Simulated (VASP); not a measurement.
# Ba (Im-3m) in VASP: further runs

Ba is run at these levels: PBEsol; tasks: single point, relaxation of cell and atoms.

All numbers are computed with VASP 6.6.1; they aren't measurements. Logs are shortened: lines on timing, memory, paths and dates and some standing lists are left out, and cuts for length are marked.

## (1) The cell of the first run

It takes space group Im-3m (No. 229, cubic). Conventional cell: a = 4.881 Å, b = 4.881 Å, c = 4.881 Å, α = 90.00°, β = 90.00°, γ = 90.00°. Ba (site symmetry m-3m) has 14 Ba at 4.23 to 4.88 Å within 5.5 Å.

## (2) Single point, PBEsol, non-collinear spin, zero start, spin-orbit coupling

Contents of INCAR:

```
SYSTEM = Ba
PREC = Accurate
ENCUT = 520
EDIFF = 1E-6
ISMEAR = 0
SIGMA = 0.1
LREAL = .FALSE.
LASPH = .TRUE.
NELM = 150
ALGO = Fast
ISIF = 2
LWAVE = .FALSE.
LCHARG = .TRUE.
MAGMOM = 0 0 0
LORBIT = 11
LSORBIT = .TRUE.
GGA_COMPAT = .FALSE.
LORBMOM = .TRUE.
GGA = PS
LVHAR = .TRUE.
NBANDS = 21
```

Contents of KPOINTS:

```
Automatic mesh
0
G
  10 10 10
  0 0 0
```

Contents of POSCAR:

```
Ba
1.0
   -2.4404128272      2.4404128272      2.4404128272
    2.4404128272     -2.4404128272      2.4404128272
    2.4404128272      2.4404128272     -2.4404128272
Ba
1
Direct
    0.0000000000      0.0000000000      0.0000000000
```

Potentials or basis: VASP PAW PBE potentials, release 64 (Ba_sv).

Command:

```sh
> cat potpaw_PBE.64/Ba_sv/POTCAR > POTCAR
> mpirun -np 1 vasp_ncl > vasp.out
```

OUTCAR:

```text
SYSTEM = Ba
   PREC = Accurate
   ENCUT = 520
   EDIFF = 1E-6
   ISMEAR = 0
   LREAL = .FALSE.
   LASPH = .TRUE.
   NELM = 150
   ISIF = 2
   LORBIT = 11
   LSORBIT = .TRUE.
   GGA = PS

 ion  position               nearest neighbor table
   1  0.000  0.000  0.000-

  LATTYP: Found a body centered cubic cell.
 ALAT       =     4.8808256544

  Lattice vectors:

 A1 = (  -2.4404128272,   2.4404128272,   2.4404128272)
 A2 = (   2.4404128272,  -2.4404128272,   2.4404128272)
 A3 = (   2.4404128272,   2.4404128272,  -2.4404128272)

Analysis of symmetry for initial positions (statically):
=====================================================================
 Subroutine PRICEL returns:
 Original cell was already a primitive cell.

 Routine SETGRP: Setting up the symmetry group for a
 body centered cubic supercell.

 Subroutine GETGRP returns: Found 48 space group operations
 (whereof 48 operations were pure point group operations)
 out of a pool of 48 trial point group operations.

The static configuration has the point symmetry O_h .

Analysis of symmetry for dynamics (positions and initial velocities):
=====================================================================
 Subroutine PRICEL returns:
 Original cell was already a primitive cell.

 Routine SETGRP: Setting up the symmetry group for a
 body centered cubic supercell.

 Subroutine GETGRP returns: Found 48 space group operations
 (whereof 48 operations were pure point group operations)
 out of a pool of 48 trial point group operations.

The dynamic configuration has the point symmetry O_h .

Analysis of structural, dynamic, and magnetic symmetry:
=====================================================================
 Subroutine PRICEL returns:
 Original cell was already a primitive cell.

 Routine SETGRP: Setting up the symmetry group for a
 body centered cubic supercell.

 Subroutine GETGRP returns: Found 48 space group operations
 (whereof 48 operations were pure point group operations)
 out of a pool of 48 trial point group operations.

The overall configuration has the point symmetry O_h .

 Subroutine INISYM returns: Found 48 space group operations
 (whereof 48 operations are pure point group operations),
 and found     1 'primitive' translations

----------------------------------------------------------------------------------------

                                     Primitive cell

  volume of cell :      58.1366

  direct lattice vectors                    reciprocal lattice vectors
[... 142 lines left out ...]
 cond. band min:       1.8056043292   @ k =  -0.4000  -0.4000   0.1000
 fundamental gap:      0.0358383783
 Fermi energy:         1.7741643656

 k-point     1 :       0.0000    0.0000    0.0000
  band No.  band energies     occupation
      1     -26.9247      1.00000
      2     -26.9247      1.00000
      3     -13.1769      1.00000
      4     -13.1769      1.00000
      5     -11.1617      1.00000
      6     -11.1617      1.00000
[... 565 lines left out ...]
     20       5.8430      0.00000
     21       8.9185      0.00000

 [... further k-points ...]
[... 5 lines left out ...]
  --------------------------------------------------------------------------------------
  -------------------------------------------------------------------------------------
  Total        0.0197050      0.0197050      0.0197050      0.0000000      0.0000000      0.0000000
  in kB        0.5430467      0.5430467      0.5430467      0.0000000      0.0000000      0.0000000
  external PRESSURE =       0.5430467 kB  Pullay stress =       0.0000000 kB

 VOLUME and BASIS-vectors are now :
 -----------------------------------------------------------------------------
  energy-cutoff  :      520.00
  volume of cell :       58.14
      direct lattice vectors                 reciprocal lattice vectors
    -2.440412827  2.440412827  2.440412827     0.000000000  0.204883368  0.204883368
     2.440412827 -2.440412827  2.440412827     0.204883368  0.000000000  0.204883368
     2.440412827  2.440412827 -2.440412827     0.204883368  0.204883368  0.000000000

 POSITION                                       TOTAL-FORCE (eV/Angst)
 -----------------------------------------------------------------------------------
      0.00000      0.00000      0.00000         0.000000      0.000000     -0.000000
 -----------------------------------------------------------------------------------
    total drift:                               -0.000000     -0.000000     -0.000000

  FREE ENERGIE OF THE ION-ELECTRON SYSTEM (eV)
  ---------------------------------------------------
  free  energy   TOTEN  =        -2.3512854036 eV

  energy  without entropy=       -2.3440596479  energy(sigma->0) =       -2.34767253

 orbital moment (x)

 # of ion     p       d       tot
 ----------------------------------------
  1         0.000   0.000   0.000
 ----------------------------------------
            0.000   0.000   0.000

 orbital moment (y)

 # of ion     p       d       tot
 ----------------------------------------
  1        -0.000   0.000   0.000
 ----------------------------------------
           -0.000   0.000   0.000

 orbital moment (z)

 # of ion     p       d       tot
 ----------------------------------------
  1        -0.000   0.000  -0.000
 ----------------------------------------
           -0.000   0.000  -0.000

 Spin-Orbit-Coupling matrix elements

 Ion:    1  E_soc:     -0.4020050
 l=   1
     0.0000000    -0.0668677    -0.0668677
    -0.0668677     0.0000000    -0.0668677
    -0.0668677    -0.0668677     0.0000000
 l=   2
     0.0000000     0.0000177     0.0000000     0.0000177    -0.0001509
     0.0000177     0.0000000    -0.0001132     0.0000177    -0.0000377
     0.0000000    -0.0001132     0.0000000    -0.0001132     0.0000000
     0.0000177     0.0000177    -0.0001132     0.0000000    -0.0000377
    -0.0001509    -0.0000377     0.0000000    -0.0000377     0.0000000
 l=   3
     0.0000000     0.0000000     0.0000000     0.0000000     0.0000000     0.0000000     0.0000000
     0.0000000     0.0000000     0.0000000     0.0000000     0.0000000     0.0000000     0.0000000
     0.0000000     0.0000000     0.0000000     0.0000000     0.0000000     0.0000000     0.0000000
     0.0000000     0.0000000     0.0000000     0.0000000     0.0000000     0.0000000     0.0000000
     0.0000000     0.0000000     0.0000000     0.0000000     0.0000000     0.0000000     0.0000000
     0.0000000     0.0000000     0.0000000     0.0000000     0.0000000     0.0000000     0.0000000
     0.0000000     0.0000000     0.0000000     0.0000000     0.0000000     0.0000000     0.0000000

 total charge

# of ion       s       p       d       tot
------------------------------------------
    1        2.071   5.529   0.304   7.903

 magnetization (x)

# of ion       s       p       d       tot
------------------------------------------
    1        0.000   0.000   0.000   0.000

 magnetization (y)

# of ion       s       p       d       tot
------------------------------------------
    1       -0.000  -0.000   0.000  -0.000

 magnetization (z)

# of ion       s       p       d       tot
------------------------------------------
    1        0.000   0.000   0.000   0.000
```

OSZICAR:

```text
N       E                     dE             d eps       ncg     rms          rms(c)
DAV:   1     0.649661918303E+02    0.64966E+02   -0.40325E+03  1974   0.789E+02
DAV:   2     0.212977123114E+01   -0.62836E+02   -0.60785E+02  2688   0.163E+02
DAV:   3    -0.220140208429E+01   -0.43312E+01   -0.42959E+01  2694   0.427E+01
DAV:   4    -0.235307916669E+01   -0.15168E+00   -0.15127E+00  2822   0.620E+00
DAV:   5    -0.235454736820E+01   -0.14682E-02   -0.14680E-02  2601   0.567E-01    0.175E+00
RMM:   6    -0.235231667791E+01    0.22307E-02   -0.28293E-03  2152   0.555E-01    0.104E+00
RMM:   7    -0.235099109740E+01    0.13256E-02   -0.75466E-03  2412   0.884E-01    0.130E-01
RMM:   8    -0.235121306666E+01   -0.22197E-03   -0.17110E-03  2881   0.213E-01    0.498E-02
RMM:   9    -0.235126693296E+01   -0.53866E-04   -0.16294E-04  2767   0.663E-02    0.339E-02
RMM:  10    -0.235128480004E+01   -0.17867E-04   -0.52146E-05  2792   0.433E-02    0.235E-03
RMM:  11    -0.235128557046E+01   -0.77042E-06   -0.10783E-05  2876   0.151E-02    0.236E-03
RMM:  12    -0.235128540363E+01    0.16683E-06   -0.15808E-06  2277   0.607E-03
   1 F= -.23512854E+01 E0= -.23476725E+01  d E =-.722576E-02  mag=     0.0000     0.0000    -0.0000
```

stdout:

```text
POSCAR found type information on POSCAR Ba
 POSCAR found :  1 types and       1 ions
 scaLAPACK will be used
 -----------------------------------------------------------------------------
|                                                                             |
|                                                                             |
|     You enforced a specific xc type in the INCAR file but a different       |
|     I HOPE YOU KNOW WHAT YOU ARE DOING!                                     |
|                                                                             |
 -----------------------------------------------------------------------------

 LDA part: xc-table for (Slater+PW92), standard interpolation
 POSCAR, INCAR and KPOINTS ok, starting setup
 FFT: planning ... GRIDC
 FFT: planning ... GRID_SOFT
 FFT: planning ... GRID
 WAVECAR not read
 entering main loop
```

Wall time 61 s (1 thread of AMD EPYC 9R45 (Zen 5), shared host); peak memory 0.31 GiB.

What came out:

```
Free energy                                           : -2.3513 eV
Pressure                                              : 0.1 GPa
Net moment                                            : 0.00 μB per cell
Valence electrons inside the program's atomic spheres : Ba 7.90
```

Moments on the atoms (μB; x, y, z):
```
Ba  0.00 0.00 0.00
```

Caveat: the PAW data sets were made with another functional, which shifts forces and pressure a little.

## (3) Relaxation of cell and atoms, PBEsol, non-collinear spin, zero start, spin-orbit coupling

This run uses another cell than the first one, of 62.99 Å³/atom.

Contents of INCAR:

```
SYSTEM = Ba
PREC = Accurate
ENCUT = 600
EDIFF = 1E-6
ISMEAR = 0
SIGMA = 0.1
LREAL = .False.
LASPH = .True.
NELM = 150
ALGO = Fast
ISIF = 3
LWAVE = .False.
LCHARG = .False.
MAGMOM = 0 0 0
LORBIT = 11
LSORBIT = .True.
GGA_COMPAT = .False.
LORBMOM = .True.
GGA = PS
IBRION = 2
NSW = 80
EDIFFG = -0.005
```

Contents of KPOINTS:

```
Automatic mesh
0
Gamma
  10 10 10
  0 0 0
```

Contents of POSCAR:

```
Ba
1.0
   -2.5065000000      2.5065000000      2.5065000000
    2.5065000000     -2.5065000000      2.5065000000
    2.5065000000      2.5065000000     -2.5065000000
Ba
1
Direct
    0.0000000000      0.0000000000      0.0000000000
```

Potentials or basis: VASP PAW PBE potentials, release 64 (Ba_sv).

Command:

```sh
> cat potpaw_PBE.64/Ba_sv/POTCAR > POTCAR
> mpirun -np 1 vasp_ncl > vasp.out
```

OUTCAR:

```text
SYSTEM = Ba
   PREC = Accurate
   ENCUT = 600
   EDIFF = 1E-6
   ISMEAR = 0
   LREAL = .False.
   LASPH = .True.
   NELM = 150
   ISIF = 3
   LORBIT = 11
   LSORBIT = .True.
   GGA = PS
   IBRION = 2
   NSW = 80
   EDIFFG = -0.005

 ion  position               nearest neighbor table
   1  0.000  0.000  0.000-

  LATTYP: Found a body centered cubic cell.
 ALAT       =     5.0130000000

  Lattice vectors:

 A1 = (  -2.5065000000,   2.5065000000,   2.5065000000)
 A2 = (   2.5065000000,  -2.5065000000,   2.5065000000)
 A3 = (   2.5065000000,   2.5065000000,  -2.5065000000)

Analysis of symmetry for initial positions (statically):
=====================================================================
 Subroutine PRICEL returns:
 Original cell was already a primitive cell.

 Routine SETGRP: Setting up the symmetry group for a
 body centered cubic supercell.

 Subroutine GETGRP returns: Found 48 space group operations
 (whereof 48 operations were pure point group operations)
 out of a pool of 48 trial point group operations.

The static configuration has the point symmetry O_h .

Analysis of symmetry for dynamics (positions and initial velocities):
=====================================================================
 Subroutine PRICEL returns:
 Original cell was already a primitive cell.

 Routine SETGRP: Setting up the symmetry group for a
 body centered cubic supercell.

 Subroutine GETGRP returns: Found 48 space group operations
 (whereof 48 operations were pure point group operations)
 out of a pool of 48 trial point group operations.

The dynamic configuration has the point symmetry O_h .

Analysis of structural, dynamic, and magnetic symmetry:
=====================================================================
 Subroutine PRICEL returns:
 Original cell was already a primitive cell.

 Routine SETGRP: Setting up the symmetry group for a
 body centered cubic supercell.

 Subroutine GETGRP returns: Found 48 space group operations
 (whereof 48 operations were pure point group operations)
 out of a pool of 48 trial point group operations.

The overall configuration has the point symmetry O_h .
[... 435 lines left out ...]
 fundamental gap:      0.0357920052
 Fermi energy:         1.7541319561

 k-point     1 :       0.0000    0.0000    0.0000
  band No.  band energies     occupation
      1     -26.9539      1.00000
      2     -26.9539      1.00000
      3     -13.2101      1.00000
      4     -13.2101      1.00000
      5     -11.1956      1.00000
      6     -11.1956      1.00000
[... 481 lines left out ...]
      5     -11.5210      1.00000
      6     -11.5210      1.00000
[... 10 lines left out ...]
     17       5.3758      0.00000
     18       5.3758      0.00000

 [... further k-points ...]
[... 5 lines left out ...]
  --------------------------------------------------------------------------------------
  -------------------------------------------------------------------------------------
  Total       -0.0026195     -0.0026195     -0.0026195      0.0000000      0.0000000      0.0000000
  in kB       -0.0717667     -0.0717667     -0.0717667      0.0000000      0.0000000      0.0000000
  external PRESSURE =      -0.0717667 kB  Pullay stress =       0.0000000 kB
[... 16 lines left out ...]
  FREE ENERGIE OF THE ION-ELECTRON SYSTEM (eV)
  ---------------------------------------------------
  free  energy   TOTEN  =        -2.3513318775 eV

  energy  without entropy=       -2.3441063601  energy(sigma->0) =       -2.34771912

 reached required accuracy - stopping structural energy minimisation

 orbital moment (x)

 # of ion     p       d       tot
 ----------------------------------------
  1         0.000  -0.000  -0.000
 ----------------------------------------
            0.000  -0.000  -0.000

 orbital moment (y)

 # of ion     p       d       tot
 ----------------------------------------
  1        -0.000   0.000   0.000
 ----------------------------------------
           -0.000   0.000   0.000

 orbital moment (z)

 # of ion     p       d       tot
 ----------------------------------------
  1         0.000   0.000   0.000
 ----------------------------------------
            0.000   0.000   0.000

 Spin-Orbit-Coupling matrix elements

 Ion:    1  E_soc:     -0.4018768
 l=   1
     0.0000000    -0.0668465    -0.0668465
    -0.0668465     0.0000000    -0.0668465
    -0.0668465    -0.0668465     0.0000000
 l=   2
     0.0000000     0.0000175     0.0000000     0.0000175    -0.0001504
     0.0000175     0.0000000    -0.0001128     0.0000175    -0.0000376
     0.0000000    -0.0001128     0.0000000    -0.0001128     0.0000000
     0.0000175     0.0000175    -0.0001128     0.0000000    -0.0000376
    -0.0001504    -0.0000376     0.0000000    -0.0000376     0.0000000
 l=   3
     0.0000000     0.0000000     0.0000000     0.0000000     0.0000000     0.0000000     0.0000000
     0.0000000     0.0000000     0.0000000     0.0000000     0.0000000     0.0000000     0.0000000
     0.0000000     0.0000000     0.0000000     0.0000000     0.0000000     0.0000000     0.0000000
     0.0000000     0.0000000     0.0000000     0.0000000     0.0000000     0.0000000     0.0000000
     0.0000000     0.0000000     0.0000000     0.0000000     0.0000000     0.0000000     0.0000000
     0.0000000     0.0000000     0.0000000     0.0000000     0.0000000     0.0000000     0.0000000
     0.0000000     0.0000000     0.0000000     0.0000000     0.0000000     0.0000000     0.0000000

 total charge

# of ion       s       p       d       tot
------------------------------------------
    1        2.071   5.529   0.302   7.901

 magnetization (x)

# of ion       s       p       d       tot
------------------------------------------
    1       -0.000  -0.000   0.000  -0.000

 magnetization (y)

# of ion       s       p       d       tot
------------------------------------------
    1        0.000  -0.000   0.000   0.000

 magnetization (z)

# of ion       s       p       d       tot
------------------------------------------
    1       -0.000   0.000   0.000  -0.000
```

CONTCAR:

```text
Ba
   1.00000000000000
    -2.4452094772040907    2.4452094772040907    2.4452094772040907
     2.4452094772040907   -2.4452094772040907    2.4452094772040907
     2.4452094772040907    2.4452094772040907   -2.4452094772040907
  Ba
     1
Direct
     0.0000000000000000    1.0000000000000000    1.0000000000000000

  0.00000000E+00  0.00000000E+00  0.00000000E+00
```

It took 8.3 min on 1 thread of AMD EPYC 9R45 (Zen 5), shared host; peak memory 0.42 GiB.

Results:

```
Free energy                                           : -2.3513 eV
Relaxed volume                                        : 58.48 Å³/atom
Relaxed cell                                          : a = 4.235 Å, b = 4.235 Å, c = 4.235 Å, α = 109.47°, β = 109.47°, γ = 109.47°
Space group after relaxing (to 0.1 Å)                 : Im-3m (No. 229)
Energy gained by relaxing                             : 9.4 meV/atom
Ionic steps                                           : 8
Pressure after relaxing                               : 0.0 GPa
Net moment                                            : 0.00 μB per cell
Valence electrons inside the program's atomic spheres : Ba 7.90
```

Step by step:
| step | energy change (eV) | largest force (eV/Å) | pressure (GPa) | volume (Å³) |
| --- | --- | --- | --- | --- |
| 1 | 0.0000 | 0.0000 | -0.63 | 62.99 |
| 2 | -0.0069 | 0.0000 | -0.32 | 60.74 |
| 3 | -0.0091 | 0.0000 | -0.09 | 59.29 |
| 4 | -0.0094 | 0.0000 | -0.04 | 58.77 |
| 5 | -0.0094 | 0.0000 | 0.03 | 58.33 |
| 6 | -0.0094 | 0.0000 | -0.04 | 58.53 |
| 7 | -0.0094 | 0.0000 | 0.02 | 58.42 |
| 8 | -0.0094 | 0.0000 | -0.01 | 58.48 |

Final structure:
```
CELL_PARAMETERS angstrom
-2.44521 2.44521 2.44521
2.44521 -2.44521 2.44521
2.44521 2.44521 -2.44521
ATOMIC_POSITIONS crystal
Ba 0.00000 0.00000 0.00000
```

Moments on the atoms (μB; x, y, z):
```
Ba  0.00 0.00 0.00
```

Caveat: the PAW data sets were made with another functional, which shifts forces and pressure a little.
